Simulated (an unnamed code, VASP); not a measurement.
# Ti2O3 (Tistarite): VASP beside the unnamed code

One calculation is typed for both programs; each brings its own data sets. How far apart do they land? The cell is taken from a series of runs on this material, whose earlier steps may have relaxed, scaled, displaced or heated it; both programs get it as it stands.

Method: plane waves, with VASP 6.6.1 beside it; BLYP with D3(BJ), in the unnamed code.

### 1. Starting point

Symmetry: R-3c, No. 167, trigonal system. Conventional cell: a = 5.149 Å, b = 5.149 Å, c = 13.642 Å, α = 90.00°, β = 90.00°, γ = 120.00°. Nearest to Ti lie 6 O at 2.01 to 2.08 Å. O has 4 Ti at 2.01 to 2.08 Å nearest. Farther neighbours and most contacts between anions are not listed.

Structure file:

```xyz
10
Lattice="2.5745 1.4864 4.5473 -2.5745 1.4864 4.5473 0.0000 -2.9728 4.5473" Properties=species:S:1:pos:R:3 pbc="T T T"
Ti    0.0000    0.0000    4.7065
Ti    0.0000    0.0000    2.1145
Ti    0.0000    0.0000    8.9355
Ti    0.0000    0.0000   11.5275
O    -0.9423    1.4864    7.9578
O    -0.8161   -1.5592    7.9578
O     1.7584    0.0728    7.9578
O     0.9423   -1.4864    5.6842
O     0.8161    1.5592    5.6842
O    -1.7584   -0.0728    5.6842
```

### 2. VASP: relaxation of cell and atoms, BLYP with D3(BJ)

The relaxed volume is the usual yardstick between codes: in a stiff, nearly cubic crystal its relative difference is about their pressure difference at one cell divided by the bulk modulus.

Lines of VASP's logs that name or quote its potential files are left out.

INCAR reads:

```
SYSTEM = Ti2O3
PREC = Accurate
ENCUT = 600
EDIFF = 1E-07
NELM = 120
ISMEAR = 0
SIGMA = 0.1
LREAL = .FALSE.
ALGO = Normal
GGA = B5
ALDAX = 1
AGGAX = 1
AGGAC = 1
ALDAC = 0
IVDW = 12
VDW_S6 = 1
VDW_S8 = 2.6996
VDW_A1 = 0.4298
VDW_A2 = 4.2359
NBANDS = 52
LASPH = .TRUE.
LORBIT = 11
LWAVE = .FALSE.
LCHARG = .FALSE.
ISIF = 3
IBRION = 2
NSW = 80
EDIFFG = -0.005
GGA_COMPAT = .FALSE.
NELMIN = 4
KPAR = 2
```

POSCAR reads:

```
Ti2O3
1.0
    2.5745000000      1.4863880000      4.5473330000
   -2.5745000000      1.4863880000      4.5473330000
    0.0000000000     -2.9727770000      4.5473330000
Ti O
4 6
Direct
    0.3450000070      0.3450000070      0.3449998909
    0.1549999930      0.1549999930      0.1549998769
    0.6549999930      0.6549999930      0.6549998769
    0.8450000070      0.8450000070      0.8449998909
    0.5670000219      0.9329999781      0.2499998839
    0.2500000000      0.5670000219      0.9329998620
    0.9329999781      0.2500000000      0.5669999058
    0.4329999781      0.0670000219      0.7499998839
    0.7500000000      0.4329999781      0.0669999058
    0.0670000219      0.7500000000      0.4329998620
```

KPOINTS reads:

```
Automatic mesh
0
Gamma
9 9 9
0 0 0
```

Potentials, in the order of the species: Ti_sv and O (PBE family, release 64).

Command:

```bash
> mpirun -np 2 vasp_std
```

Numbers of over 12 decimals in the logs are rounded to 6 here.

Output:

```text
[banner, memory and clock lines left out]
running    2 mpi-ranks, on    1 nodes
 distrk:  each k-point on    1 cores,    2 groups
 distr:  one band on    1 cores,    1 groups

 POSCAR found type information on POSCAR TiO
 POSCAR found :  2 types and      10 ions
|                                                                             |
|               ----> ADVICE to this user running VASP <----                  |
|                                                                             |
|     You enforced a specific xc type in the INCAR file but a different       |
|     [... a line on the potential file left out ...]
|     I HOPE YOU KNOW WHAT YOU ARE DOING!                                     |
|                                                                             |

 LDA part: xc-table for (Slater(with rela. corr.)+VWN5), standard interpolation
 POSCAR, INCAR and KPOINTS ok, starting setup
 FFT: planning ... GRIDC
 FFT: planning ... GRID_SOFT
 FFT: planning ... GRID
 WAVECAR not read
 entering main loop
       N       E                     dE             d eps       ncg     rms          rms(c)
DAV:   1     0.140805332545E+04    0.14081E+04   -0.45962E+04  9016   0.218E+03
DAV:   2     0.172845577512E+03   -0.12352E+04   -0.11892E+04  8900   0.651E+02
DAV:   3    -0.862243097592E+02   -0.25907E+03   -0.25304E+03 11644   0.252E+02
DAV:   4    -0.107699579752E+03   -0.21475E+02   -0.21102E+02 13136   0.751E+01
DAV:   5    -0.109017578564E+03   -0.13180E+01   -0.13127E+01 14280   0.153E+01    0.358E+01
DAV:   6    -0.861608015592E+02    0.22857E+02   -0.15829E+02 12644   0.798E+01    0.134E+01
DAV:   7    -0.859193675097E+02    0.24143E+00   -0.15628E+01 12632   0.213E+01    0.837E+00
DAV:   8    -0.858938358490E+02    0.25532E-01   -0.15450E+00 12052   0.854E+00    0.164E+00
DAV:   9    -0.858698376927E+02    0.23998E-01   -0.34829E-01 11860   0.428E+00    0.968E-01
DAV:  10    -0.858769601234E+02   -0.71224E-02   -0.40121E-02 11436   0.125E+00    0.200E-01
DAV:  11    -0.858763128682E+02    0.64726E-03   -0.46645E-03 11536   0.462E-01    0.644E-02
DAV:  12    -0.858763322108E+02   -0.19343E-04   -0.50433E-04 12744   0.132E-01    0.283E-02
DAV:  13    -0.858763254516E+02    0.67592E-05   -0.42889E-05 13100   0.358E-02    0.136E-02
DAV:  14    -0.858763234764E+02    0.19752E-05   -0.53673E-06 11548   0.162E-02    0.347E-03
DAV:  15    -0.858763237544E+02   -0.27801E-06   -0.13199E-06 12112   0.628E-03    0.872E-04
DAV:  16    -0.858763237556E+02   -0.12096E-08   -0.20286E-07  6556   0.295E-03
   1 F= -.92505804E+02 E0= -.92499364E+02  d E =-.925058E+02
[...]
2 F= -.92532120E+02 E0= -.92524050E+02  d E =-.263168E-01
[...]
3 F= -.92534978E+02 E0= -.92527334E+02  d E =-.291745E-01
[...]
4 F= -.92551177E+02 E0= -.92541517E+02  d E =-.161993E-01
[...]
5 F= -.92551763E+02 E0= -.92541634E+02  d E =-.167846E-01
[...]
6 F= -.92553167E+02 E0= -.92542977E+02  d E =-.140464E-02
 trial-energy change:   -0.001405  1 .order   -0.001390   -0.002192   -0.000587
 step:   1.3360(harm=  1.3615)  dis= 0.00496  next Energy=   -92.553268 (dE=-0.150E-02)
 bond charge predicted
       N       E                     dE             d eps       ncg     rms          rms(c)
DAV:   1    -0.858610671472E+02   -0.93892E-03   -0.68284E-02 10208   0.207E+00    0.652E-02
DAV:   2    -0.858614408102E+02   -0.37366E-03   -0.42848E-03  9464   0.370E-01    0.413E-02
DAV:   3    -0.858614319718E+02    0.88384E-05   -0.21551E-04 12920   0.797E-02    0.210E-02
DAV:   4    -0.858614250391E+02    0.69327E-05   -0.30012E-05 11444   0.320E-02    0.466E-03
DAV:   5    -0.858614254268E+02   -0.38766E-06   -0.71054E-06 12020   0.150E-02    0.304E-03
DAV:   6    -0.858614254909E+02   -0.64143E-07   -0.21801E-07  6740   0.297E-03
   7 F= -.92553277E+02 E0= -.92543072E+02  d E =-.151398E-02
 curvature:  -0.75 expect dE=-0.433E-05 dE for cont linesearch -0.502E-06
 trial: gam=-0.00994 g(F)=  0.575E-05 g(S)=  0.339E-07 ort = 0.404E-04 (trialstep = 0.106E+01)
 search vector abs. value=  0.522E-05
 reached required accuracy - stopping structural energy minimisation
```

From OUTCAR (step 2):

```text
ion  position               nearest neighbor table
   1  0.345  0.345  0.345-   9 2.01  10 2.01   8 2.01   7 2.08   5 2.08   6 2.08   2 2.59
   2  0.155  0.155  0.155-  10 2.01   9 2.01   8 2.01   6 2.08   5 2.08   7 2.08   1 2.59
   3  0.655  0.655  0.655-   6 2.01   7 2.01   5 2.01  10 2.08   8 2.08   9 2.08   4 2.59
   4  0.845  0.845  0.845-   7 2.01   6 2.01   5 2.01   9 2.08   8 2.08  10 2.08   3 2.59
   5  0.567  0.933  0.250-   3 2.01   4 2.01   1 2.08   2 2.08
   6  0.250  0.567  0.933-   3 2.01   4 2.01   2 2.08   1 2.08
   7  0.933  0.250  0.567-   4 2.01   3 2.01   1 2.08   2 2.08
   8  0.433  0.067  0.750-   2 2.01   1 2.01   4 2.08   3 2.08
   9  0.750  0.433  0.067-   1 2.01   2 2.01   4 2.08   3 2.08
  10  0.067  0.750  0.433-   2 2.01   1 2.01   3 2.08   4 2.08

  LATTYP: Found a trigonal (rhomboedric) cell.
 ALAT       =     5.4328295528
 COS(alpha) =     0.5508787224

 Subroutine GETGRP returns: Found 12 space group operations
 (whereof  6 operations were pure point group operations)

The static configuration has the point symmetry S_6 .
 The point group associated with its full space group is D_3d.

 Found     85 irreducible k-points:

   k-points           NKPTS =     85   k-points in BZ     NKDIM =     85   number of bands    NBANDS=     52

   dimension x,y,z NGX =    48 NGY =   48 NGZ =   48
   dimension x,y,z NGXF=    96 NGYF=   96 NGZF=   96

   ENCUT  =  600.0 eV  44.10 Ry    6.64 a.u.  10.85 10.85 10.85*2*pi/ulx,y,z

   NELECT =      84.0000    total number of electrons

 k-points in reciprocal lattice and weights: Automatic mesh
   0.00000000  0.00000000  0.00000000       0.001
   0.11111111 -0.00000000  0.00000000       0.008
   0.22222222  0.00000000  0.00000000       0.008
   0.33333333  0.00000000  0.00000000       0.008
   0.44444444  0.00000000  0.00000000       0.008
   0.11111111  0.11111111  0.00000000       0.008
   0.22222222  0.11111111  0.00000000       0.016
   0.33333333  0.11111111  0.00000000       0.016
   0.44444444  0.11111111  0.00000000       0.016
[...]
0.44444444  0.44444444  0.44444444       0.003
  -0.44444444  0.44444444  0.44444444       0.008

 Edisp (eV)   -6.69304

 average (electrostatic) potential at core
       1 -73.2131       2 -73.2131       3 -73.2131       4 -73.2131       5 -68.0782
       6 -68.0782       7 -68.0782       8 -68.0782       9 -68.0782      10 -68.0782

 E-fermi :   9.2155

 k-point     1 :       0.0000    0.0000    0.0000
  band No.  band energies     occupation
    ...
     39       5.1199      2.00000
     40       5.2014      2.00000
     41       8.3740      2.00000
     42       9.1457      1.67608
     43       9.1457      1.67608
     44       9.6018      0.00000
     45       9.6018      0.00000
     46       9.6291      0.00000
     47       9.6991      0.00000
     48       9.6991      0.00000
    ...

 k-point     2 :       0.1111   -0.0000    0.0000
  band No.  band energies     occupation
    ...
     39       5.0645      2.00000
     40       5.1502      2.00000
     41       8.4043      2.00000
     42       9.0482      1.98197
     43       9.2004      1.16899
     44       9.5636      0.00000
     45       9.6526      0.00000
     46       9.7191      0.00000
     47       9.7446      0.00000
     48       9.7541      0.00000
    ...

 k-point     3 :       0.2222    0.0000    0.0000
  band No.  band energies     occupation
    ...
     38       4.5378      2.00000
     39       4.8906      2.00000
     40       5.0451      2.00000
     41       8.4683      2.00000
     42       8.8650      2.00000
     43       9.3287      0.10939
     44       9.5283      0.00001
     45       9.7541      0.00000
     46       9.7711      0.00000
     47       9.9052      0.00000
    ...

 Edisp (eV)   -6.69185

  Total      -0.00099    -0.00099    -0.00225     0.00000     0.00000    -0.00000
  in kB      -0.01526    -0.01526    -0.03491     0.00000     0.00000    -0.00000
  external pressure =       -0.02 kB  Pullay stress =        0.00 kB

  energy-cutoff  :      600.00
  volume of cell :      103.43
      direct lattice vectors                 reciprocal lattice vectors
     2.540434136  1.466720060  4.626159254     0.196816754  0.113632201  0.072054020
    -2.540434136  1.466720060  4.626159254    -0.196816754  0.113632201  0.072054020
    -0.000000000 -2.933441124  4.626159260     0.000000000 -0.227264402  0.072053995

 POSITION                                       TOTAL-FORCE (eV/Angst)
 -----------------------------------------------------------------------------------
     -0.00000     -0.00000      4.80106        -0.000000     -0.000000      0.003542
     -0.00000      0.00000      2.13818         0.000000      0.000000     -0.003542
     -0.00000     -0.00000      9.07741         0.000000      0.000000     -0.003542
     -0.00000     -0.00000     11.74030        -0.000000     -0.000000      0.003542
     -0.94261      1.46672      8.09578        -0.003389      0.000000      0.000000
     -0.79891     -1.54969      8.09578         0.001695     -0.002935      0.000000
      1.74152      0.08296      8.09578         0.001695      0.002935     -0.000000
      0.94261     -1.46672      5.78270         0.003389      0.000000      0.000000
      0.79891      1.54969      5.78270        -0.001695      0.002935     -0.000000
     -1.74152     -0.08297      5.78270        -0.001695     -0.002935      0.000000
 -----------------------------------------------------------------------------------
    total drift:                                0.000032     -0.002325      0.003676

  FREE ENERGIE OF THE ION-ELECTRON SYSTEM (eV)
  ---------------------------------------------------
  free  energy   TOTEN  =       -92.5532766670 eV

  energy  without entropy=      -92.5328666599  energy(sigma->0) =      -92.54307166

 reached required accuracy - stopping structural energy minimisation

 total charge
# of ion       s       p       d       tot
------------------------------------------
    1        2.180   6.212   1.913  10.304
    2        2.180   6.212   1.913  10.304
    3        2.180   6.212   1.913  10.304
    4        2.180   6.212   1.913  10.304
    5        1.552   3.533   0.000   5.086
    6        1.552   3.533   0.000   5.086
    7        1.552   3.533   0.000   5.086
    8        1.552   3.533   0.000   5.086
    9        1.552   3.533   0.000   5.086
   10        1.552   3.533   0.000   5.086
--------------------------------------------------
tot         18.033  46.049   7.650  71.732

[... 3 further parts left out ...]
```

CONTCAR:

```
Ti2O3
   1.00000000000000
     2.5404341358635061    1.4667200602582589    4.6261592540750796
    -2.5404341358635061    1.4667200602582589    4.6261592540750796
    -0.0000000000000000   -2.9334411244732941    4.6261592596486691
  Ti              O
     4     6
Direct
     0.3459358630389284    0.3459358630389284    0.3459357469394432
     0.1540641369610715    0.1540641369610715    0.1540640208605552
     0.6540641369610715    0.6540641369610715    0.6540640208605550
     0.8459358630389285    0.8459358630389285    0.8459357469394435
     0.5644782897899111    0.9355217102100889    0.2499998839000028
     0.2499999999998217    0.5644782897897327    0.9355215941102021
     0.9355217102102673    0.2500000000001784    0.5644781736898036
     0.4355217102100888    0.0644782897899112    0.7499998839000028
     0.7500000000001783    0.4355217102102671    0.0644781736898036
     0.0644782897897329    0.7499999999998217    0.4355215941102020
```

This run has no spin polarisation, so a moment on Ti, if there is one, isn't seen. The run keeps the 12 symmetry operations of its start, so it cannot find a distortion of lower symmetry.

[end of part 1 of 2]

[Lines on the potential files, build, host, timing and source positions are cut from VASP's logs without a mark.]

[Logs are printed without paths, hosts, clocks, repeated set-up lines and the standing remarks that a program may print on its own settings, such as how far it seeks lower states.]

[Hosts, paths, dates, database ids (printed as entryN), source tags and the programs' standing remarks are cut or masked in the printed files.]

[VASP runs that did not converge can be left out without a line of their own.]
